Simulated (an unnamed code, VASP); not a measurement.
**Br (solid Br2 (Cmce)) in two plane-wave programs**

One calculation is typed for both programs; each brings its own data sets. How far apart do they land? The cell is taken from a series of runs on this material, whose earlier steps may have relaxed, scaled, displaced or heated it; both programs get it as it stands.

Program: the unnamed code. Level of theory: plane waves, with VASP 6.6.1 beside it; PBE0. Results are calculated unless marked as measured.

### 1. The structure

The structure is orthorhombic, space group Cmce (No. 64). The conventional cell has a = 7.172 Å, b = 4.025 Å, c = 8.526 Å, α = 90.00°, β = 90.00°, γ = 90.00°. Br has 1 Br at 2.40 Å nearest.

### 2. The unnamed code: single point, PBE0

The unnamed code runs on its PAW soft_1 files.

A single point takes one fixed geometry, so differences don't come from the geometry; what else differs is listed under the comparison.

Contents of input.yaml:

```yaml
crystal:
  lattice:
    - [3.5860975655, -2.0124570878, 0.0]
    - [3.5860975655, 2.0124570878, 0.0]
    - [0.0, 0.0, 8.5255316518]
  atoms:
    - { symbol: Br, position: [0.8454584127, 0.1545415873, 0.1200854809] }
    - { symbol: Br, position: [0.6545415873, 0.3454584127, 0.6200854809] }
    - { symbol: Br, position: [0.1545415873, 0.8454584127, 0.8799145191] }
    - { symbol: Br, position: [0.3454584127, 0.6545415873, 0.3799145191] }
basis:
  ecutwfc: 420
  xc_grid: 2
hamiltonian:
  xc: pbe0
  pseudopotentials: { kind: paw, paw: { folder: soft_1 } }
kpoints:
  mp_grid: { grid: [5, 5, 3] }
scf:
  occupations: { method: fermi_dirac, width: 0.01 }
  max_iter: 150
output:
  forces: true
  stress: true
checkpoint:
  write: "../Br.pbe0.run"
  compress: false
  write_wavefunctions: false
  write_every: 100000
```

The run is started by

```console
> dft run input.yaml --threads 4 --pin off --max-ram 13189MiB --backend cpu --events-out ev --progress --plain --runs-dir out
```

Numbers of over 12 decimals in the logs are rounded to 6 here.

The program printed:

```text
Warning: output.stress: scf.convergence.dr2_threshold = 1e-7 eV (the SCF's general default) is looser than the 4e-10 eV advised for a printed stress (1e-10 eV for each atom of the cell: 4). What an SCF threshold leaves in a stress goes as its square root, and in the free energy as the threshold itself, and one threshold admits the most on a small cell: [figures from the program's tests cut] Set scf.convergence.dr2_threshold to 4e-10 eV or tighter. The threshold is an SCF's pass mark: one that does not reach it within its budget of iterations ends unconverged, or closes short of it on a stop that the run arms, and scf.convergence.dr2_threshold's page says what that costs each kind of run
Warning: output.stress: scf.exx.energy_threshold = 1e-6 eV is looser than the 4e-8 eV advised for a stress under a hybrid functional (1e-8 eV for each atom of the cell: 4). Every SCF of the exchange loop can meet its threshold on dr2 while the loop round them stops early: no threshold on dr2 bounds what that leaves in the stress. Set scf.exx.energy_threshold to 4e-8 eV or tighter. The threshold is the loop's pass mark: a loop that does not reach it within its budget of cycles ends unconverged, and scf.exx.energy_threshold's page has the law
Engine: dft, aarch64-unknown-linux-gnu
Pseudopotentials: kind: paw
Pseudopotential: Br, paw, valence charge 7, recommended cutoff 420 eV (normal), soft_1/Br.paw
Functional definition: PBE0
  parameter a = 0.25
  parameter kappa = 0.804
  parameter beta = 0.066725
  exchange = (1 - a)*pbe_x(kappa = kappa, mu = beta*pi^2/3) + a*exact_x
  correlation = pbe_c(beta = beta)
Crystal: 4 atoms, lattice volume = 123.055 Å³
Basis set: ecut = 420 eV, 2389 PW (Γ), exchange–correlation on 60×60×120 points (8 copies of the dense FFT grid, shifted against one another)
Bands: 18, of which v1, the nominal top of the filled ones, is band 14 counted from 1 (13 counted from 0)
Symmetry: 8 space group operations
Space group: Cmce (ITA 64), of the structure as read, at distance tolerance 5.0e-5 Å
k-points: 18 of 75
Non-local potential: Br, projectors of the file, l = 0: 2, l = 1: 2, l = 2: 2
PAW form: soft (Blöchl's): semilocal exchange-correlation on the pseudo side does not see the compensation charge
PAW frozen core: Br, regenerated for the run's functional, and the local potential with it (the file was generated under x = pbe(κ = 0.804, μ = 0.219515), c = pbe(β = 0.066725))
PAW one-centre angular grid: Br, 110 points (default); XC on 64 Gauss nodes
Initial density: superposition of atomic densities (chi_scale 0.1, normalization cell)
Initial wavefunctions: pseudopotential atomic-orbital guess
Functional: x = pbe(κ = 0.804, μ = 0.219515), c = pbe(β = 0.066725), warm-up for x = 0.75 pbe(κ = 0.804, μ = 0.219515) + 0.25 exact, c = pbe(β = 0.066725)
SCF iter   1: F=—  HF=-11132.909587 eV  |F-HF|=—  |Δ(HF+E_count)|=         —  Δρ=3.44e-2  dr2=9.36e-1  ethr=1.00e-1  ⟨swp⟩=7.5  Hψ=942  notcnv=0
preconditioner: auto → none  [insulator: Δε(μ)=1.651 eV  Ē_g=10.591 eV  σ=0.010 eV  W_gap=1.00  n_scr=22 (ndim 8)  ℏωp=17.7 eV  f_vac=0.001  D(μ)=0.00/eV (n_scr^D=0)]
SCF iter   2: F=—  HF=-11132.673889 eV  |F-HF|=—  |Δ(HF+E_count)|=   2.36e-1  Δρ=1.32e-2  dr2=1.22e-1  ethr=3.34e-3  ⟨swp⟩=4.1  Hψ=813  notcnv=0  defer=14
iter 3 solved again at ethr=1.07e-5 eV; its pass at ethr=4.34e-4 eV (dr2=3.01e-3 eV) is discarded
SCF iter   3: F=—  HF=-11132.644162 eV  |F-HF|=—  |Δ(HF+E_count)|=   2.97e-2  Δρ=1.70e-3  dr2=3.01e-3  ethr=1.07e-5  ⟨swp⟩=4.2  Hψ=1605  notcnv=0  defer=30
SCF iter   4: F=—  HF=-11132.643623 eV  |F-HF|=—  |Δ(HF+E_count)|=   5.38e-4  Δρ=4.96e-4  dr2=2.31e-4  ethr=1.07e-5  ⟨swp⟩=3.9  Hψ=884  notcnv=0  defer=20
SCF iter   5: F=-11132.643620 eV  HF=-11132.643619 eV  |F-HF|=1.10e-6  |Δ(HF+E_count)|=   4.20e-6  Δρ=1.09e-4  dr2=9.18e-6  ethr=8.24e-7  ⟨swp⟩=3.6  Hψ=798  notcnv=0  defer=16
SCF 1 stopped early in 5 iterations: F = -11132.643620 eV  dr2 = 9.18e-6
  greatest PAW one-centre occupation: 0.931 electrons in one spin orbital (limit 2), on the Br atom at site 3 (counted from 0), in its partial waves of l = 0
Initial density: handed on by an earlier stage of this run
Initial wavefunctions: those handed on with the density
Functional: x = 0.75 pbe(κ = 0.804, μ = 0.219515) + 0.25 exact, c = pbe(β = 0.066725)
Frozen-core exchange: fock
SCF iter   1: F=—  HF=-11139.221287 eV  |F-HF|=—  |Δ(HF+E_count)|=         —  Δρ=5.16e-3  dr2=2.10e-2  ethr=3.28e-7  ⟨swp⟩=10.1  Hψ=1779  notcnv=0
preconditioner: auto → none  [insulator: Δε(μ)=2.953 eV  Ē_g=12.757 eV  σ=0.010 eV  W_gap=1.00  n_scr=22 (ndim 8)  ℏωp=17.7 eV  f_vac=0.001  D(μ)=0.00/eV (n_scr^D=0)]
SCF iter   2: F=—  HF=-11139.213068 eV  |F-HF|=—  |Δ(HF+E_count)|=   8.22e-3  Δρ=1.35e-3  dr2=7.38e-3  ethr=3.28e-7  ⟨swp⟩=4.1  Hψ=1233  notcnv=0
SCF iter   3: F=—  HF=-11139.239749 eV  |F-HF|=—  |Δ(HF+E_count)|=   2.67e-2  Δρ=1.20e-3  dr2=1.48e-3  ethr=3.28e-7  ⟨swp⟩=4.3  Hψ=1187  notcnv=0  defer=4
SCF iter   4: F=—  HF=-11139.241060 eV  |F-HF|=—  |Δ(HF+E_count)|=   1.31e-3  Δρ=4.29e-4  dr2=1.62e-4  ethr=3.28e-7  ⟨swp⟩=3.6  Hψ=862  notcnv=0  defer=5
SCF iter   5: F=—  HF=-11139.241013 eV  |F-HF|=—  |Δ(HF+E_count)|=   4.67e-5  Δρ=8.56e-5  dr2=2.14e-5  ethr=3.28e-7  ⟨swp⟩=2.6  Hψ=641  notcnv=0  defer=1
SCF iter   6: F=-11139.241086 eV  HF=-11139.241087 eV  |F-HF|=8.15e-7  |Δ(HF+E_count)|=   7.42e-5  Δρ=5.44e-5  dr2=3.97e-6  ethr=1.58e-8  ⟨swp⟩=3.4  Hψ=855  notcnv=0  defer=5
SCF 2 stopped early in 6 iterations: F = -11139.241086 eV  dr2 = 3.97e-6
  Residual-converged pass: ⟨swp⟩=4.0  Hψ=893  notcnv=0  max |occ|·‖R‖ = 6.0e-6 eV (tolerance 6.7e-6 eV)  dr2=3.97e-6  dr2_onsite=1.32e-7  max |Δocc| = 0.0e0
  greatest PAW one-centre occupation: 0.935 electrons in one spin orbital (limit 2), on the Br atom at site 3 (counted from 0), in its partial waves of l = 0
hybrid outer 1: dexx = +3.885e-2 eV, tail = 3.09e-5 eV
Frozen-core exchange: fock
SCF iter   1: F=—  HF=-11139.241680 eV  |F-HF|=—  |Δ(HF+E_count)|=         —  Δρ=3.81e-5  dr2=7.89e-7  ethr=5.53e-7  ⟨swp⟩=5.4  Hψ=839  notcnv=0
preconditioner: auto → none  [insulator: Δε(μ)=3.061 eV  Ē_g=12.798 eV  σ=0.010 eV  W_gap=1.00  n_scr=22 (ndim 8)  ℏωp=17.7 eV  f_vac=0.001  D(μ)=0.00/eV (n_scr^D=0)]
SCF iter   2: F=—  HF=-11139.241680 eV  |F-HF|=—  |Δ(HF+E_count)|=   7.96e-8  Δρ=1.30e-5  dr2=1.56e-7  ethr=2.41e-9  ⟨swp⟩=3.0  Hψ=755  notcnv=0
SCF iter   3: F=—  HF=-11139.241681 eV  |F-HF|=—  |Δ(HF+E_count)|=   3.94e-7  Δρ=5.14e-6  dr2=3.02e-8  ethr=2.11e-10  ⟨swp⟩=3.8  Hψ=858  notcnv=0  defer=9
SCF iter   4: F=-11139.241681 eV  HF=-11139.241681 eV  |F-HF|=1.40e-9  |Δ(HF+E_count)|=   1.35e-8  Δρ=1.70e-6  dr2=2.64e-9  ethr=8.32e-11  ⟨swp⟩=3.7  Hψ=667  notcnv=0  defer=10
SCF 3 converged in 4 iterations: F = -11139.241681 eV  dr2 = 2.64e-9
  Residual-converged pass: ⟨swp⟩=4.0  Hψ=895  notcnv=0  max |occ|·‖R‖ = 6.1e-7 eV (tolerance 6.3e-7 eV)  dr2=2.54e-9  dr2_onsite=1.80e-10  max |Δocc| = 0.0e0
hybrid outer 2: dexx = +8.734e-7 eV, tail = 1.76e-8 eV, Δε = 1.24e-3 eV (about 2.94e-5 eV left of the loop's levels), ΔF = 3.43e-3 eV/Å (tail 4.49e-4)
hybrid SCF converged: 2 outer / 10 inner (+5 warm-up), last move |dexx| = 8.73e-7 eV, tail = 1.76e-8 eV
Stability not checked: this state was not tested for a lower state beside it, because the functional holds exact exchange (a hybrid, or Hartree-Fock), whose exchange loop this test does not read (fock_operator; see scf.lower_state_search)
Free energy (F): -11139.241681 eV
Frozen-core exchange: fock
Harris-Foulkes:  -11139.241681 eV  (|F-HF|=1.40e-9)
Internal energy: -11139.241681 eV  (E = F + TS)
E sigma→0 (E₀):  -11139.241681 eV
Fermi energy:    3.034525 eV
--- Per-component energies (eV) ---
  E_band       = -133.001272
  E_kinetic    = 518.641674
  E_local      = -791.730069  (includes V_loc(G=0)·N_el)
  E_nonlocal   = 206.286103
  E_hartree    = 214.819541
  E_xc         = -599.919074
  E_vxc        = -331.650261  (∫ρ·V_xc dr)
  E_exx        = -63.036432  (= α·E_x^exact, valence–valence)
  E_paw        = -9380.915604  (= ΣΔE_a)
  E_vpaw       = -38.113878  (= ΣTr[D̂ρ^β])
  E_aug_tail   = -0.000005  (compensation charges beyond the density's cutoff)
  E_ewald      = -1242.007569
  E_core_change = -1.380244  (= ΣΔE_core)
  E_smearing   = -0.000000  (= −TS)
  E_closure    = -0.000001  (closes the sum)
  Σ components = -11139.241681   (vs F -11139.241681, Δ=0.00e0)
--- Forces (eV/Å), atoms counted from 1 ---
  atom   1  Br     0.00000000    -0.38373721    -0.71489236
  atom   2  Br    -0.00000000     0.38373721    -0.71489236
  atom   3  Br    -0.00000000     0.38373721     0.71489236
  atom   4  Br     0.00000000    -0.38373721     0.71489236
  max |Σ_I F_I| component: 5.55e-17 eV/Å
--- Stress (GPa, compression-positive) ---
        0.910062       0.000000       0.000000
        0.000000       1.583506       0.000000
        0.000000       0.000000      -0.075573
  P = ⅓ Tr σ = 0.8060 GPa (8.060 kbar)
--- Band table (eV; the first three rows and the last of 18) ---
  k-point 0: bands = [... 10 lower, -0.0350, 0.6975, 0.8415, 1.4026, 4.5762]
  k-point 1: bands = [... 10 lower, 0.0998, 0.6164, 0.9323, 1.2664, 4.6907]
  k-point 2: bands = [... 10 lower, 0.5531, 0.7202, 1.0911, 1.2454, 4.6651]
  k-point 17: bands = [... 10 lower, -0.0920, 0.0120, 0.7069, 0.9237, 5.0129]
  guard bands above this table: 3 of the run's 18 bands. The solve was not asked for them (output.publish_guard_bands: true or output.eigenvalues: true publishes all)
```

The job ended after 18 s (4 threads of Arm Neoverse V1, shared host; peak memory 1.7 GiB).

The run ends at a pressure of 0.81 GPa, with forces up to 0.81 eV/Å.

### 3. VASP: single point, PBE0

The same cell, functional, mesh and smearing now go to VASP, with its own data sets.

Lines of VASP's logs that name or quote its potential files are left out.

The run reads the wave functions of an earlier VASP run, which isn't shown here.

Contents of INCAR:

```
SYSTEM = Br
PREC = Accurate
ENCUT = 400
EDIFF = 1E-06
NELM = 100
ISMEAR = -1
SIGMA = 0.01
LREAL = .FALSE.
ALGO = Normal
LHFCALC = .TRUE.
AEXX = 0.25
GGA = PE
LASPH = .TRUE.
NBANDS = 20
PRECFOCK = Fast
LORBIT = 11
LWAVE = .FALSE.
LCHARG = .FALSE.
KPAR = 8
ISIF = 2
```

Contents of POSCAR:

```
Br
1.0
    3.5860975655     -2.0124570878      0.0000000000
    3.5860975655      2.0124570878      0.0000000000
    0.0000000000      0.0000000000      8.5255316518
Br
4
Direct
    0.8454584127      0.1545415873      0.1200854809
    0.6545415873      0.3454584127      0.6200854809
    0.1545415873      0.8454584127      0.8799145191
    0.3454584127      0.6545415873      0.3799145191
```

Contents of KPOINTS:

```
Automatic mesh
0
Gamma
5 5 3
0 0 0
```

PAW data sets: Br (PBE family, release 64).

The run is started by

```console
> mpirun -np 8 vasp_std
```

The program printed:

```text
[banner, memory and clock lines left out]
running    8 mpi-ranks, on    1 nodes
 distrk:  each k-point on    1 cores,    8 groups
 distr:  one band on    1 cores,    1 groups

 POSCAR found type information on POSCAR Br
 POSCAR found :  1 types and       4 ions
|                                                                             |
|           W    W    AA    RRRRR   N    N  II  N    N   GGGG   !!!           |
|           W    W   A  A   R    R  NN   N  II  NN   N  G    G  !!!           |
|           W    W  A    A  R    R  N N  N  II  N N  N  G       !!!           |
|           W WW W  AAAAAA  RRRRR   N  N N  II  N  N N  G  GGG   !            |
|           WW  WW  A    A  R   R   N   NN  II  N   NN  G    G                |
|           W    W  A    A  R    R  N    N  II  N    N   GGGG   !!!           |
|                                                                             |
|     For optimal performance we recommend to set                             |
|       NCORE = 2 up to number-of-cores-per-socket                            |
|     NCORE specifies how many cores store one orbital (NPAR=cpu/NCORE).      |
|     This setting can greatly improve the performance of VASP for DFT.       |
|     The default, NCORE=1 might be grossly inefficient on modern             |
|     multi-core architectures or massively parallel machines. Do your        |
|     Unfortunately you need to use the default for GW and RPA                |
|     calculations (for HF NCORE is supported but not extensively tested      |
|     yet).                                                                   |
|                                                                             |

 LDA part: xc-table for (Slater+PW92), standard interpolation
 found WAVECAR, reading the header
 POSCAR, INCAR and KPOINTS ok, starting setup
 FFT: planning ... GRIDC
 FFT: planning ... GRID_SOFT
 FFT: planning ... GRID
 reading WAVECAR
 the WAVECAR file was read successfully
 initial charge from wavefunction
 entering main loop
       N       E                     dE             d eps       ncg     rms          rms(c)
DAV:   1    -0.101386861264E+02   -0.10139E+02   -0.91920E-01   720   0.420E+00    0.111E+00
DAV:   2    -0.101670322705E+02   -0.28346E-01   -0.79419E-02   748   0.113E+00    0.104E+00
DAV:   3    -0.101658147676E+02    0.12175E-02   -0.49978E-03   824   0.325E-01    0.608E-01
DAV:   4    -0.101646823974E+02    0.11324E-02   -0.89121E-04   812   0.185E-01    0.345E-01
DAV:   5    -0.101643319898E+02    0.35041E-03   -0.34817E-04   804   0.113E-01    0.190E-01
DAV:   6    -0.101642449966E+02    0.86993E-04   -0.12043E-04   868   0.619E-02    0.105E-01
DAV:   7    -0.101642256386E+02    0.19358E-04   -0.35653E-05   828   0.324E-02    0.578E-02
DAV:   8    -0.101642218250E+02    0.38136E-05   -0.95624E-06   788   0.168E-02    0.322E-02
DAV:   9    -0.101642213211E+02    0.50384E-06   -0.23385E-06   448   0.878E-03
   1 F= -.10164221E+02 E0= -.10164221E+02  d E =-.151412E-11
```

Hardware: 8 MPI ranks of AMD EPYC 9R45 (Zen 5), shared host.

OUTCAR, selected parts (step 3):

```text
ion  position               nearest neighbor table
   1  0.845  0.155  0.120-   3 2.40
   2  0.655  0.345  0.620-   4 2.40
   3  0.155  0.845  0.880-   1 2.40
   4  0.345  0.655  0.380-   2 2.40

  LATTYP: Found a base centered orthorhombic cell.
 ALAT       =     4.0249141756
 B/A-ratio  =     1.7819498300
 C/A-ratio  =     2.1181896756

 Subroutine GETGRP returns: Found  8 space group operations
 (whereof  4 operations were pure point group operations)

The static configuration has the point symmetry C_2h.
 The point group associated with its full space group is D_2h.

 Found     18 irreducible k-points:

   k-points           NKPTS =     18   k-points in BZ     NKDIM =     75   number of bands    NBANDS=     20

   dimension x,y,z NGX =    28 NGY =   28 NGZ =   56
   dimension x,y,z NGXF=    56 NGYF=   56 NGZF=  112

   ENCUT  =  400.0 eV  29.40 Ry    5.42 a.u.   6.71  6.71 13.90*2*pi/ulx,y,z

   NELECT =      28.0000    total number of electrons

 k-points in reciprocal lattice and weights: Automatic mesh
   0.00000000  0.00000000  0.00000000       0.013
   0.20000000 -0.00000000  0.00000000       0.053
   0.40000000  0.00000000  0.00000000       0.053
   0.20000000  0.20000000  0.00000000       0.027
   0.40000000  0.20000000  0.00000000       0.053
  -0.40000000  0.20000000  0.00000000       0.053
  -0.20000000  0.20000000  0.00000000       0.027
   0.40000000  0.40000000  0.00000000       0.027
  -0.40000000  0.40000000  0.00000000       0.027
[...]
0.40000000  0.40000000  0.33333333       0.053
  -0.40000000  0.40000000  0.33333333       0.053

  exchange ACFDT corr.  =         0.00000000  see jH, gK, PRB 81, 115126

 average (electrostatic) potential at core
       1 -61.1214       2 -61.1214       3 -61.1214       4 -61.1214

 E-fermi :  -0.3992

 k-point     1 :       0.0000    0.0000    0.0000
  band No.  band energies     occupation
    ...
     10      -2.4069      2.00000
     11      -2.1734      2.00000
     12      -1.4410      2.00000
     13      -1.2968      2.00000
     14      -0.7367      2.00000
     15       2.4513      0.00000
     16       3.6223      0.00000
     17       6.9579      0.00000
     18       7.9233      0.00000
     19       7.9327      0.00000
    ...

 k-point     2 :       0.2000   -0.0000    0.0000
  band No.  band energies     occupation
    ...
     10      -2.6508      2.00000
     11      -1.5843      2.00000
     12      -1.4204      2.00000
     13      -1.0467      2.00000
     14      -0.8964      2.00000
     15       2.5396      0.00000
     16       3.3946      0.00000
     17       7.8510      0.00000
     18       8.6456      0.00000
     19       9.0460      0.00000
    ...

 k-point     3 :       0.4000    0.0000    0.0000
  band No.  band energies     occupation
    ...
     10      -2.9427      2.00000
     11      -2.0438      2.00000
     12      -2.0197      2.00000
     13      -1.5584      2.00000
     14      -1.4705      2.00000
     15       3.4704      0.00000
     16       3.6636      0.00000
     17       8.0294      0.00000
     18       8.0815      0.00000
     19       9.8757      0.00000
    ...

  Total        0.6503118      1.1063827     -0.2348196      0.0000000      0.0000000      0.0000000
  in kB        8.4670475     14.4050835     -3.0573469      0.0000000      0.0000000      0.0000000
  external PRESSURE =       6.6049280 kB  Pullay stress =       0.0000000 kB

  energy-cutoff  :      400.00
  volume of cell :      123.06
      direct lattice vectors                 reciprocal lattice vectors
     3.586097565 -2.012457088  0.000000000     0.139427328 -0.248452503  0.000000000
     3.586097565  2.012457088  0.000000000     0.139427328  0.248452503  0.000000000
     0.000000000  0.000000000  8.525531652     0.000000000  0.000000000  0.117294738

 POSITION                                       TOTAL-FORCE (eV/Angst)
 -----------------------------------------------------------------------------------
      3.58610     -1.39044      1.02379         0.000000     -0.391385     -0.724087
      3.58610     -0.62202      5.28656         0.000000      0.391385     -0.724087
      3.58610      1.39044      7.50174         0.000000      0.391385      0.724087
      3.58610      0.62202      3.23897         0.000000     -0.391385      0.724087
 -----------------------------------------------------------------------------------
    total drift:                                0.000000     -0.000000     -0.000000

  FREE ENERGIE OF THE ION-ELECTRON SYSTEM (eV)
  ---------------------------------------------------
  free  energy   TOTEN  =       -10.1642213211 eV

  energy  without entropy=      -10.1642213211  energy(sigma->0) =      -10.16422132

 total charge
# of ion       s       p       d       tot
------------------------------------------
    1        1.638   3.092   0.036   4.766
    2        1.638   3.092   0.036   4.766
    3        1.638   3.092   0.036   4.766
    4        1.638   3.092   0.036   4.766
--------------------------------------------------
tot          6.551  12.367   0.145  19.063

[... 3 further parts left out ...]
```

The run ends at a pressure of 0.66 GPa, with forces up to 0.82 eV/Å.

### 4. Side by side

Known differences besides the potentials themselves: exact exchange at q = 0 is treated differently, which shows on coarse meshes; VASP keeps PBE cores, the unnamed code makes them for the functional; the cutoff is 420 eV in the unnamed code and 400 eV in VASP; VASP takes a coarser grid for exact exchange (PRECFOCK = Fast). Total energies have different zeros and are not compared.

The two programs side by side:

| quantity | unnamed code | VASP | difference |
| --- | --- | --- | --- |
| pressure (GPa) | 0.81 | 0.66 | +0.15 |
| gap on the k mesh (eV) | 3.061 | 3.079 | -0.018 |

Forces (eV/Å; atoms numbered as in POSCAR):

```
atom        unnamed x, y, z           VASP x, y, z
 Br1  0.000, -0.384, -0.715  0.000, -0.391, -0.724
 Br2   0.000, 0.384, -0.715   0.000, 0.391, -0.724
 Br3    0.000, 0.384, 0.715    0.000, 0.391, 0.724
 Br4   0.000, -0.384, 0.715   0.000, -0.391, 0.724
```

The forces differ by 6.9 meV/Å r.m.s., which is 1.5 % of the r.m.s. force of 0.475 eV/Å (both taken over all components). A gap on the mesh is an upper bound, since the band edges may lie between its points.

### 5. What came out

```json
{
  "r.m.s. force difference (single point, PBE0)": "1.5 % of the r.m.s. force"
}
```

**Reading.** The r.m.s. force difference is 1.5 % of the r.m.s. force (single point, PBE0), within the 3 % picked in this series as the mark of a large difference. Such differences can come from data sets, numerical settings and the points named under the comparisons, not from the functional's error against experiment.

[Lines on the potential files, build, host, timing and source positions are cut from VASP's logs without a mark.]

[Logs are printed without paths, hosts, clocks, repeated set-up lines and the standing remarks that a program may print on its own settings, such as how far it seeks lower states.]

[Hosts, paths, dates, database ids (printed as entryN), source tags and the programs' standing remarks are cut or masked in the printed files.]

[VASP runs that did not converge can be left out without a line of their own.]
